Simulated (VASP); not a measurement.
# TiNb (Cmmm) in VASP: notebook

TiNb is run at these levels: PBEsol; tasks: single point.

All numbers are computed with VASP 6.6.1; they aren't measurements. Logs are shortened: lines on timing, memory, paths and dates and some standing lists are left out, and cuts for length are marked.

### 1 The cell of the first run

The structure is orthorhombic, space group Cmmm (No. 65). The conventional cell has a = 3.192 Å, b = 4.509 Å, c = 4.519 Å, α = 90.00°, β = 90.00°, γ = 90.00°. Ti (site symmetry mmm) has 6 Ti at 2.76 to 3.19 Å and 8 Nb at 2.77 to 3.19 Å within 3.6 Å. Nb (site symmetry mmm) has 6 Nb at 2.76 to 3.19 Å and 8 Ti at 2.77 to 3.19 Å within 3.6 Å.

### 2 Single point, PBEsol

Input file INCAR:

```
ALGO     = Normal         # electronic algorithm
EDIFF    = 1E-6           # SCF threshold, eV
ENCUT    = 520            # plane-wave cutoff, eV
GGA      = PS             # functional
ISIF     = 2              # what is computed and relaxed
ISMEAR   = 0              # smearing method
LASPH    = True           # aspherical terms in the spheres
LCHARG   = False          # write CHGCAR
LREAL    = False          # projectors in reciprocal space
LWAVE    = False          # write WAVECAR
NBANDS   = 20             # bands
NELM     = 60             # most SCF steps
PREC     = Accurate       # precision mode
SIGMA    = 0.1            # smearing width, eV
```

Input file KPOINTS:

```
k-points
0
Gamma
  9 9 5
```

Input file POSCAR:

```
TiNb
1.0
    1.5960221542     -2.2545046657      0.0000000000
    1.5960221542      2.2545046657      0.0000000000
    0.0000000000      0.0000000000      4.5185951668
Ti Nb
1 1
Direct
    0.5000000000      0.5000000000      0.5000000000
    0.0000000000      0.0000000000      0.0000000000
```

Potentials or basis: VASP PAW PBE potentials, release 64 (Ti_sv, Nb_sv).

Launch:

```bash
$ cat potpaw_PBE.64/Ti_sv/POTCAR potpaw_PBE.64/Nb_sv/POTCAR > POTCAR
$ mpirun -np 1 vasp_std > vasp.out
```

OUTCAR:

```text
EDIFF = 1E-6
   ENCUT = 520
   GGA = PS
   ISIF = 2
   ISMEAR = 0
   LASPH = True
   LREAL = False
   NELM = 60
   PREC = Accurate

 ion  position               nearest neighbor table
   1  0.500  0.500  0.500-   2 2.77   2 2.77   2 2.77   2 2.77
   2  0.000  0.000  0.000-   1 2.77   1 2.77   1 2.77   1 2.77

  LATTYP: Found a base centered orthorhombic cell.
 ALAT       =     3.1920443084
 B/A-ratio  =     1.4125773002
 C/A-ratio  =     1.4155803398

  Lattice vectors:

 A1 = (   1.5960221542,  -2.2545046657,   0.0000000000)
 A2 = (   1.5960221542,   2.2545046657,   0.0000000000)
 A3 = (   0.0000000000,   0.0000000000,   4.5185951668)

Analysis of symmetry for initial positions (statically):
=====================================================================
 Subroutine PRICEL returns:
 Original cell was already a primitive cell.

 Routine SETGRP: Setting up the symmetry group for a
 base centered orthorhombic supercell.

 Subroutine GETGRP returns: Found  8 space group operations
 (whereof  8 operations were pure point group operations)
 out of a pool of  8 trial point group operations.

The static configuration has the point symmetry D_2h.

Analysis of symmetry for dynamics (positions and initial velocities):
=====================================================================
 Subroutine PRICEL returns:
 Original cell was already a primitive cell.

 Routine SETGRP: Setting up the symmetry group for a
 base centered orthorhombic supercell.

 Subroutine GETGRP returns: Found  8 space group operations
 (whereof  8 operations were pure point group operations)
 out of a pool of  8 trial point group operations.

The dynamic configuration has the point symmetry D_2h.

 Subroutine INISYM returns: Found  8 space group operations
 (whereof  8 operations are pure point group operations),
 and found     1 'primitive' translations

----------------------------------------------------------------------------------------

                                     Primitive cell

  volume of cell :      32.5180

  direct lattice vectors                    reciprocal lattice vectors
     1.596022154 -2.254504666  0.000000000     0.313278859 -0.221778206  0.000000000
     1.596022154  2.254504666  0.000000000     0.313278859  0.221778206  0.000000000
     0.000000000  0.000000000  4.518595167     0.000000000  0.000000000  0.221307721

  length of vectors
     2.762259583  2.762259583  4.518595167     0.383834882  0.383834882  0.221307721

  position of ions in fractional coordinates (direct lattice)
     0.500000000  0.500000000  0.500000000
     0.000000000  0.000000000  0.000000000

  ion indices of the primitive-cell ions
   primitive index   ion index
                 1           1
                 2           2

----------------------------------------------------------------------------------------

 KPOINTS: k-points

Automatic generation of k-mesh.
 Grid dimensions read from file:
 generate k-points for:    9    9    5

 Generating k-lattice:

  Cartesian coordinates                     Fractional coordinates (reciprocal lattice)
     0.034808762 -0.024642023  0.000000000     0.111111111 -0.000000000  0.000000000
     0.034808762  0.024642023  0.000000000    -0.000000000  0.111111111  0.000000000
     0.000000000  0.000000000  0.044261544     0.000000000  0.000000000  0.200000000

  Length of vectors
     0.042648320  0.042648320  0.044261544

  Shift w.r.t. Gamma in fractional coordinates (k-lattice)
     0.000000000  0.000000000  0.000000000

 Subroutine IBZKPT returns following result:
 ===========================================

 Found     75 irreducible k-points:

 Following reciprocal coordinates:
            Coordinates               Weight
  0.000000  0.000000  0.000000      1.000000
  0.111111  0.000000  0.000000      4.000000
  0.222222  0.000000  0.000000      4.000000
  0.333333  0.000000  0.000000      4.000000
  0.444444  0.000000  0.000000      4.000000
  0.111111  0.111111  0.000000      2.000000
[... 16 lines left out ...]
 -0.333333  0.333333  0.000000      2.000000
  0.444444  0.444444  0.000000      2.000000
 [... further k-points ...]
   k-points           NKPTS =     75   k-points in BZ     NKDIM =     75   number of bands    NBANDS=     20
   number of dos      NEDOS =    301   number of ions     NIONS =      2
   total plane-waves  NPLWV =  20736
   dimension x,y,z NGX =    24 NGY =   24 NGZ =   36
   dimension x,y,z NGXF=    48 NGYF=   48 NGZF=   72
   ions per type =               1   1
   NGX,Y,Z   is equivalent  to a cutoff of  14.44, 14.44, 13.24 a.u.
   NGXF,Y,Z  is equivalent  to a cutoff of  28.89, 28.89, 26.49 a.u.
 SYSTEM =  unknown system
   PREC   = accura    normal or accurate (medium, high low for compatibility)
   ISTART =      0    job   : 0-new  1-cont  2-samecut
   ICHARG =      2    charge: 1-file 2-atom 10-const
   ISPIN  =      1    spin polarized calculation?
   LNONCOLLINEAR =      F non collinear calculations
   LSORBIT =      F    spin-orbit coupling
   LASPH  =      T    aspherical Exc in radial PAW
   ENCUT  =  520.0 eV  38.22 Ry    6.18 a.u.   5.14  5.14  8.40*2*pi/ulx,y,z
   NELM   =     60;   NELMIN=  2; NELMDL= -5     # of ELM steps
   EDIFF  = 0.1E-05   stopping-criterion for ELM
   LREAL  =      F    real-space projection
   EDIFFG = 0.1E-04   stopping-criterion for IOM
   NSW    =      0    number of steps for IOM
   IBRION =     -1    ionic relax: 0-MD 1-quasi-New 2-CG
   NFREE  =      0    steps in history (QN), initial steepest desc. (CG)
   ISIF   =      2    stress and relaxation
   ISYM   =      2    0-nonsym 1-usesym 2-fastsym
   POTIM  = 0.5000    time-step for ionic-motion
   TEBEG  =    0.0;   TEEND  =   0.0 temperature during run
   PSTRESS=    0.0 pullay stress
   NELECT =      25.0000    total number of electrons
   NUPDOWN=      -1.0000    fix difference up-down
   EMIN   =  10.00;   EMAX   =-10.00  energy-range for DOS
   EFERMI =   0.00;   METHOD = LEGACY
   ISMEAR =     0;   SIGMA  =   0.10  broadening in eV -4-tet -1-fermi 0-gaus
   EFERMI_NEDOS =   21; number of points for ismear=-14 and -15
   IALGO  =     38    algorithm
   IMIX   =      4    mixing-type and parameters
     AMIX     =   0.40;   BMIX     =  1.00
     AMIX_MAG =   1.60;   BMIX_MAG =  1.00
  volume/ion in A,a.u.               =      16.26       109.72
  Fermi-wavevector in a.u.,A,eV,Ry     =   1.499732  2.834083 30.602172  2.249196
  Thomas-Fermi vector in A             =   2.611324
   LORBIT       =      0    0 simple, 1 ext, 2 COOP (PROOUT), +10 PAW based schemes
   GGA     = PS    functional components
   LHFCALC =     F    Hartree Fock is set to
   AEXX    =    0.0000 exact exchange contribution
   IVDW    =     0    specifies the selected vdW correction
   LEPSILON=     F    determine dielectric tensor
   LRPA    =     F    only Hartree local field effects (RPA)
 non-spin polarized calculation
 Gauss-broadening in eV      SIGMA  =   0.10
  energy-cutoff  :      520.00
  volume of cell :       32.52
 maximum number of plane-waves:       891
 NGX is ok and might be reduce to    24
   NGX = 11   NGY = 11   NGZ = 17

 number of electron      25.0000002 magnetization

 Free energy of the ion-electron system (eV)
  ---------------------------------------------------
  ext. energy  EPLUGINS =         0.00000000
  ---------------------------------------------------
  free energy    TOTEN  =       -19.22412702 eV

  energy without entropy =      -19.21168581  energy(sigma->0) =      -19.21790641

 E-fermi :  10.6124     XC(G=0): -12.5718

 val. band max:       10.6006846217   @ k =   0.2222   0.1111   0.2000
 cond. band min:      10.6611027764   @ k =  -0.3333   0.3333   0.2000
 fundamental gap:      0.0604181547
 Fermi energy:        10.6123668902

 k-point     1 :       0.0000    0.0000    0.0000
  band No.  band energies     occupation
      1     -45.4916      2.00000
      2     -43.4043      2.00000
      3     -21.9947      2.00000
      4     -21.5938      2.00000
      5     -21.4579      2.00000
      6     -19.4170      2.00000
[... 12 lines left out ...]
     19      14.7991      0.00000
     20      16.3930      0.00000

 k-point     2 :       0.1111    0.0000    0.0000
  band No.  band energies     occupation
      1     -45.4805      2.00000
      2     -43.3839      2.00000
      3     -21.9691      2.00000
      4     -21.6383      2.00000
      5     -21.4900      2.00000
      6     -19.4157      2.00000
[... 12 lines left out ...]
     19      14.9628      0.00000
     20      17.0698      0.00000

 k-point     3 :       0.2222    0.0000    0.0000
  band No.  band energies     occupation
      1     -45.4522      2.00000
      2     -43.3317      2.00000
      3     -21.9036      2.00000
      4     -21.7984      2.00000
      5     -21.5209      2.00000
      6     -19.4131      2.00000
[... 12 lines left out ...]
     19      14.7948      0.00000
     20      18.7743      0.00000

 k-point     4 :       0.3333    0.0000    0.0000
  band No.  band energies     occupation
      1     -45.4199      2.00000
      2     -43.2715      2.00000
      3     -21.9979      2.00000
      4     -21.8274      2.00000
      5     -21.5335      2.00000
      6     -19.8389      2.00000
[... 12 lines left out ...]
     19      14.8075      0.00000
     20      20.7311      0.00000

 k-point     5 :       0.4444    0.0000    0.0000
  band No.  band energies     occupation
      1     -45.3987      2.00000
      2     -43.2317      2.00000
      3     -22.1283      2.00000
      4     -21.7766      2.00000
      5     -21.5386      2.00000
      6     -20.1229      2.00000
[... 12 lines left out ...]
     19      16.1129      0.00000
     20      18.9587      0.00000

 k-point     6 :       0.1111    0.1111    0.0000
  band No.  band energies     occupation
      1     -45.4660      2.00000
      2     -43.3589      2.00000
      3     -21.9251      2.00000
      4     -21.6901      2.00000
      5     -21.5382      2.00000
      6     -19.4292      2.00000
[... 12 lines left out ...]
     19      14.6650      0.00000
     20      18.2700      0.00000

 k-point     7 :       0.2222    0.1111    0.0000
  band No.  band energies     occupation
      1     -45.4370      2.00000
      2     -43.3055      2.00000
      3     -21.8547      2.00000
      4     -21.8268      2.00000
      5     -21.5974      2.00000
      6     -19.4694      2.00000
[... 12 lines left out ...]
     19      15.0537      0.00000
     20      19.8839      0.00000
[... 277 lines left out ...]
 k-point    20 :       0.3333    0.3333    0.0000
  band No.  band energies     occupation
      1     -45.3622      2.00000
      2     -43.1549      2.00000
      3     -21.9971      2.00000
      4     -21.9259      2.00000
      5     -21.7457      2.00000
      6     -19.8072      2.00000
[... 12 lines left out ...]
     19      16.4402      0.00000
     20      19.2416      0.00000

 k-point    21 :       0.4444    0.3333    0.0000
  band No.  band energies     occupation
      1     -45.3514      2.00000
      2     -43.1289      2.00000
      3     -22.1027      2.00000
      4     -21.8892      2.00000
      5     -21.7581      2.00000
      6     -20.0196      2.00000
[... 12 lines left out ...]
     19      17.7287      0.00000
     20      18.2458      0.00000

 k-point    22 :      -0.4444    0.3333    0.0000
  band No.  band energies     occupation
      1     -45.3570      2.00000
      2     -43.1367      2.00000
      3     -22.1031      2.00000
      4     -21.8507      2.00000
      5     -21.7894      2.00000
      6     -20.0176      2.00000
[... 12 lines left out ...]
     19      16.5167      0.00000
     20      20.5382      0.00000

 k-point    23 :      -0.3333    0.3333    0.0000
  band No.  band energies     occupation
      1     -45.3763      2.00000
      2     -43.1745      2.00000
      3     -22.0082      2.00000
      4     -21.8254      2.00000
      5     -21.8188      2.00000
      6     -19.8271      2.00000
[... 12 lines left out ...]
     19      15.8343      0.00000
     20      19.3824      0.00000

 k-point    24 :       0.4444    0.4444    0.0000
  band No.  band energies     occupation
      1     -45.3400      2.00000
      2     -43.1018      2.00000
      3     -22.1659      2.00000
      4     -21.9003      2.00000
      5     -21.7662      2.00000
      6     -20.1372      2.00000
[... 12 lines left out ...]
     19      17.2457      0.00000
     20      19.2309      0.00000

 [... further k-points ...]

------------------------ aborting loop because EDIFF is reached ----------------------------------------

  FORCE on cell =-STRESS in cart. coord.  units (eV):
  Direction    XX          YY          ZZ          XY          YZ          ZX
  --------------------------------------------------------------------------------------
  -------------------------------------------------------------------------------------
  Total        1.1088913      1.1609848      1.2586153     -0.0000000      0.0000000      0.0000000
  in kB       54.6356448     57.2023206     62.0126237     -0.0000000      0.0000000      0.0000000
  external PRESSURE =      57.9501964 kB  Pullay stress =       0.0000000 kB

 VOLUME and BASIS-vectors are now :
 -----------------------------------------------------------------------------
  energy-cutoff  :      520.00
  volume of cell :       32.52
      direct lattice vectors                 reciprocal lattice vectors
     1.596022154 -2.254504666  0.000000000     0.313278859 -0.221778206  0.000000000
     1.596022154  2.254504666  0.000000000     0.313278859  0.221778206  0.000000000
     0.000000000  0.000000000  4.518595167     0.000000000  0.000000000  0.221307721

 POSITION                                       TOTAL-FORCE (eV/Angst)
 -----------------------------------------------------------------------------------
      1.59602      0.00000      2.25930         0.000000      0.000000      0.000000
      0.00000      0.00000      0.00000         0.000000      0.000000      0.000000
 -----------------------------------------------------------------------------------
    total drift:                                0.000000      0.000000     -0.000000

  FREE ENERGIE OF THE ION-ELECTRON SYSTEM (eV)
  ---------------------------------------------------
  free  energy   TOTEN  =       -19.2241270160 eV

  energy  without entropy=      -19.2116858072  energy(sigma->0) =      -19.21790641
```

It took 72 s on 1 thread of Intel Xeon 8259CL, shared host; peak memory 0.19 GiB.

Results:

| Property | Result |
| --- | --- |
| Free energy | -19.2241 eV |
| Pressure | 5.8 GPa |
| Band gap on the k mesh | zero (an odd number of electrons rules out a gap without spin polarisation) |

Caveat: the cell stands under pressure; the PAW data sets were made with another functional, which shifts forces and pressure a little.

### 3 Single point, PBEsol

This run uses another cell than the first one, of 16.97 Å³/atom.

Input file INCAR:

```
SYSTEM = TiNb
ALGO = Normal
EDIFF = 1E-6
ENCUT = 520
GGA = PS
ISIF = 2
ISMEAR = 0
LASPH = .True.
LCHARG = .False.
LREAL = .False.
LWAVE = .False.
NBANDS = 20
NELM = 80
PREC = Accurate
SIGMA = 0.1
```

Input file KPOINTS:

```
k-points
0
Gamma
  9 9 5
  0 0 0
```

Input file POSCAR:

```
TiNb
1.0
    1.6188255515     -2.2867162271      0.0000000000
    1.6188255515      2.2867162271      0.0000000000
    0.0000000000      0.0000000000      4.5831552488
Ti Nb
1 1
Direct
    0.5000000000      0.5000000000      0.5000000000
    0.0000000000      0.0000000000      0.0000000000
```

Potentials or basis: VASP PAW PBE potentials, release 64 (Ti_sv, Nb_sv).

Launch:

```bash
$ cat potpaw_PBE.64/Ti_sv/POTCAR potpaw_PBE.64/Nb_sv/POTCAR > POTCAR
$ mpirun -np 1 vasp_std > vasp.out
```

Wall time 72 s (1 thread of Intel Xeon 8259CL, shared host); peak memory 0.19 GiB.

The run converged. Its results:

* Free energy: -19.2464 eV
* Pressure: -0.9 GPa
* Band gap on the k mesh: zero (an odd number of electrons rules out a gap without spin polarisation)

Stress tensor (GPa, compression positive):
```
-0.95  0.00  0.00
 0.00 -1.25  0.00
 0.00  0.00 -0.39
```

Levels at points of the mesh, in eV from the Fermi level:
```tsv
k point	band 9	band 10	band 11	band 12	band 13	band 14	band 15	band 16
(0.00, 0.00, 0.00)	-6.07	-3.33	-1.27	0.73	0.74	0.75	1.84	2.81
```

Caveat: the PAW data sets were made with another functional, which shifts forces and pressure a little.
